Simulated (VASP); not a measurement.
# ScZn (Cmmm) in VASP: single point with r2SCAN

Aim: the single point of ScZn with r2SCAN.

All numbers are computed with VASP 6.6.1; they aren't measurements. Logs are shortened: lines on timing, memory, paths and dates and some standing lists are left out, and cuts for length are marked.

**1. The cell of the first run**

The structure is orthorhombic, space group Cmmm (No. 65). The conventional cell has a = 4.649 Å, b = 4.826 Å, c = 3.350 Å, α = 90.00°, β = 90.00°, γ = 90.00°. Sc (site symmetry mmm) has 8 Zn at 2.87 to 2.94 Å and 6 Sc at 3.35 Å within 3.8 Å. Within 3.8 Å of Zn (site symmetry mmm) lie 8 Sc at 2.87 to 2.94 Å and 6 Zn at 3.35 Å.

**2. Single point, r2SCAN (strain +0.0375 x Voigt [0, 0, 0, 0, 0, 1])**

Input file POSCAR:

```
ScZn
1.0
    3.3500000000      0.0628125000      0.0000000000
    0.0628125000      3.3500000000      0.0000000000
    0.0000000000      0.0000000000      3.3500000000
Sc Zn
1 1
Direct
    0.0000000000      0.0000000000      0.0000000000
    0.5000000000      0.5000000000      0.5000000000
```

Input file INCAR.step1:

```
SYSTEM = ScZn
PREC = Accurate
ENCUT = 520
ISMEAR = 0
SIGMA = 0.15
LREAL = .FALSE.
LASPH = .TRUE.
NELM = 60
NBANDS = 18
GGA = PE
ALGO = Normal
EDIFF = 1E-4
LWAVE = .TRUE.
LCHARG = .FALSE.
```

Input file INCAR.step2:

```
SYSTEM = ScZn
PREC = Accurate
ENCUT = 520
EDIFF = 1E-7
ISMEAR = 0
SIGMA = 0.15
LREAL = .FALSE.
LASPH = .TRUE.
NELM = 60
ALGO = Normal
ISIF = 2
LWAVE = .FALSE.
LCHARG = .FALSE.
METAGGA = R2SCAN
LMIXTAU = .TRUE.
NBANDS = 18
ISTART = 1
```

Input file KPOINTS:

```
regular mesh
0
G
  14 14 14
  0 0 0
```

Potentials or basis: VASP PAW PBE potentials, release 64 (Sc_sv, Zn).

The run is started by

```bash
cat potpaw_PBE.64/Sc_sv/POTCAR potpaw_PBE.64/Zn/POTCAR > POTCAR
cp INCAR.step1 INCAR
mpirun -np 1 vasp_std > vasp.out
cp INCAR.step2 INCAR
mpirun -np 1 vasp_std > vasp.out
```

OUTCAR:

```text
SYSTEM = ScZn
   PREC = Accurate
   ENCUT = 520
   EDIFF = 1E-7
   ISMEAR = 0
   LREAL = .FALSE.
   LASPH = .TRUE.
   NELM = 60
   ISIF = 2
   METAGGA = R2SCAN
   ISTART = 1

 ion  position               nearest neighbor table
   1  0.000  0.000  0.000-   2 2.87   2 2.87   2 2.87   2 2.87   2 2.94   2 2.94   2 2.94   2 2.94

   2  0.500  0.500  0.500-   1 2.87   1 2.87   1 2.87   1 2.87   1 2.94   1 2.94   1 2.94   1 2.94

  LATTYP: Found a base centered orthorhombic cell.
 ALAT       =     4.6487851446
 B/A-ratio  =     1.0382165605
 C/A-ratio  =     0.7206183757

  Lattice vectors:

 A1 = (  -0.0628125000,  -3.3500000000,   0.0000000000)
 A2 = (   3.3500000000,   0.0628125000,   0.0000000000)
 A3 = (   0.0000000000,   0.0000000000,   3.3500000000)

Analysis of symmetry for initial positions (statically):
=====================================================================
 Subroutine PRICEL returns:
 Original cell was already a primitive cell.

 Routine SETGRP: Setting up the symmetry group for a
 base centered orthorhombic supercell.

 Subroutine GETGRP returns: Found  8 space group operations
 (whereof  8 operations were pure point group operations)
 out of a pool of  8 trial point group operations.

The static configuration has the point symmetry D_2h.

Analysis of symmetry for dynamics (positions and initial velocities):
=====================================================================
 Subroutine PRICEL returns:
 Original cell was already a primitive cell.

 Routine SETGRP: Setting up the symmetry group for a
 base centered orthorhombic supercell.

 Subroutine GETGRP returns: Found  8 space group operations
 (whereof  8 operations were pure point group operations)
 out of a pool of  8 trial point group operations.

The dynamic configuration has the point symmetry D_2h.

 Subroutine INISYM returns: Found  8 space group operations
 (whereof  8 operations are pure point group operations),
 and found     1 'primitive' translations

----------------------------------------------------------------------------------------

                                     Primitive cell

  volume of cell :      37.5822

  direct lattice vectors                    reciprocal lattice vectors
     3.350000000  0.062812500  0.000000000     0.298612444 -0.005598983  0.000000000
     0.062812500  3.350000000  0.000000000    -0.005598983  0.298612444  0.000000000
     0.000000000  0.000000000  3.350000000     0.000000000  0.000000000  0.298507463

  length of vectors
     3.350588815  3.350588815  3.350000000     0.298664929  0.298664929  0.298507463

[... 82 lines left out ...]
   EDIFFG = 0.1E-05   stopping-criterion for IOM
   NSW    =      0    number of steps for IOM
   IBRION =     -1    ionic relax: 0-MD 1-quasi-New 2-CG
   NFREE  =      0    steps in history (QN), initial steepest desc. (CG)
   ISIF   =      2    stress and relaxation
   ISYM   =      2    0-nonsym 1-usesym 2-fastsym
   POTIM  = 0.5000    time-step for ionic-motion
   TEBEG  =    0.0;   TEEND  =   0.0 temperature during run
   PSTRESS=    0.0 pullay stress
   NELECT =      23.0000    total number of electrons
   NUPDOWN=      -1.0000    fix difference up-down
   EMIN   =  10.00;   EMAX   =-10.00  energy-range for DOS
   EFERMI =   0.00;   METHOD = LEGACY
   ISMEAR =     0;   SIGMA  =   0.15  broadening in eV -4-tet -1-fermi 0-gaus
   EFERMI_NEDOS =   21; number of points for ismear=-14 and -15
   IALGO  =     38    algorithm
   IMIX   =      4    mixing-type and parameters
     AMIX     =   0.40;   BMIX     =  1.00
     AMIX_MAG =   1.60;   BMIX_MAG =  1.00
  volume/ion in A,a.u.               =      18.79       126.81
  Fermi-wavevector in a.u.,A,eV,Ry     =   1.389921  2.626570 26.284839  1.931881
  Thomas-Fermi vector in A             =   2.513906
   LORBIT       =      0    0 simple, 1 ext, 2 COOP (PROOUT), +10 PAW based schemes
   METAGGA = R2SCAN    functional components
   LHFCALC =     F    Hartree Fock is set to
   AEXX    =    0.0000 exact exchange contribution
   IVDW    =     0    specifies the selected vdW correction
   LEPSILON=     F    determine dielectric tensor
   LRPA    =     F    only Hartree local field effects (RPA)
 non-spin polarized calculation
 Gauss-broadening in eV      SIGMA  =   0.15
  energy-cutoff  :      520.00
  volume of cell :       37.58
 maximum number of plane-waves:      1036
 NGX is ok and might be reduce to    28
   NGX = 13   NGY = 13   NGZ = 13

 number of electron      22.9999994 magnetization

 Free energy of the ion-electron system (eV)
  ---------------------------------------------------
  ext. energy  EPLUGINS =         0.00000000
  ---------------------------------------------------
  free energy    TOTEN  =       -21.09876757 eV

  energy without entropy =      -21.08094354  energy(sigma->0) =      -21.08985555

 E-fermi :   3.6825     XC(G=0): -11.6992

 val. band max:        3.6814401134   @ k =   0.4286   0.0714   0.2857
 cond. band min:       3.6825436326   @ k =   0.2143   0.1429   0.2143
 fundamental gap:      0.0011035192
 Fermi energy:         3.6825343124

 k-point     1 :       0.0000    0.0000    0.0000
  band No.  band energies     occupation
      1     -48.1948      2.00000
      2     -25.7697      2.00000
      3     -25.7656      2.00000
      4     -25.7654      2.00000
      5      -4.4272      2.00000
      6      -3.8161      2.00000
[... 481 lines left out ...]
      5      -3.7540      2.00000
      6      -3.6710      2.00000
[... 10 lines left out ...]
     17      10.4373      0.00000
     18      12.0704      0.00000

 [... further k-points ...]

------------------------ aborting loop because EDIFF is reached ----------------------------------------

  FORCE on cell =-STRESS in cart. coord.  units (eV):
  Direction    XX          YY          ZZ          XY          YZ          ZX
  --------------------------------------------------------------------------------------
  -------------------------------------------------------------------------------------
  Total       -0.2190957     -0.2190957     -0.2071026     -0.6336186      0.0000000      0.0000000
  in kB       -9.3403410     -9.3403410     -8.8290611    -27.0120016      0.0000000      0.0000000
  external PRESSURE =      -9.1699144 kB  Pullay stress =       0.0000000 kB

 VOLUME and BASIS-vectors are now :
 -----------------------------------------------------------------------------
  energy-cutoff  :      520.00
  volume of cell :       37.58
      direct lattice vectors                 reciprocal lattice vectors
     3.350000000  0.062812500  0.000000000     0.298612444 -0.005598983  0.000000000
     0.062812500  3.350000000  0.000000000    -0.005598983  0.298612444  0.000000000
     0.000000000  0.000000000  3.350000000     0.000000000  0.000000000  0.298507463

 POSITION                                       TOTAL-FORCE (eV/Angst)
 -----------------------------------------------------------------------------------
      0.00000      0.00000      0.00000         0.000000     -0.000000      0.000000
      1.70641      1.70641      1.67500        -0.000000      0.000000      0.000000
 -----------------------------------------------------------------------------------
    total drift:                                0.000000      0.000000      0.000000

  FREE ENERGIE OF THE ION-ELECTRON SYSTEM (eV)
  ---------------------------------------------------
  free  energy   TOTEN  =       -21.0987675659 eV

  energy  without entropy=      -21.0809435424  energy(sigma->0) =      -21.08985555
```

OUTCAR.step1:

```text
SYSTEM = ScZn
   PREC = Accurate
   ENCUT = 520
   ISMEAR = 0
   LREAL = .FALSE.
   LASPH = .TRUE.
[... 729 lines left out ...]
      0.00000      0.00000      0.00000        -0.000000      0.000000      0.000000
      1.70641      1.70641      1.67500         0.000000     -0.000000      0.000000
 -----------------------------------------------------------------------------------
    total drift:                                0.000000      0.000000      0.000000

  FREE ENERGIE OF THE ION-ELECTRON SYSTEM (eV)
  ---------------------------------------------------
  free  energy   TOTEN  =        -8.1148353578 eV

  energy  without entropy=       -8.0924585588  energy(sigma->0) =       -8.10364696
```

Run time: 27 min. Hardware: 1 thread of Intel Xeon 8259CL, shared host; peak memory 0.43 GiB.

What came out:

```yaml
Free_energy: -21.0988 eV
Pressure: -0.9 GPa
Band_gap_on_the_k_mesh: zero (an odd number of electrons rules out a gap without spin polarisation)
```

Stress tensor (GPa, compression positive):
```
-0.93 -2.70  0.00
-2.70 -0.93  0.00
 0.00  0.00 -0.88
```

Caveat: the cell differs from its parent crystal (strain +0.0375 x Voigt [0, 0, 0, 0, 0, 1]); the PAW data sets were made with another functional, which shifts forces and pressure a little.
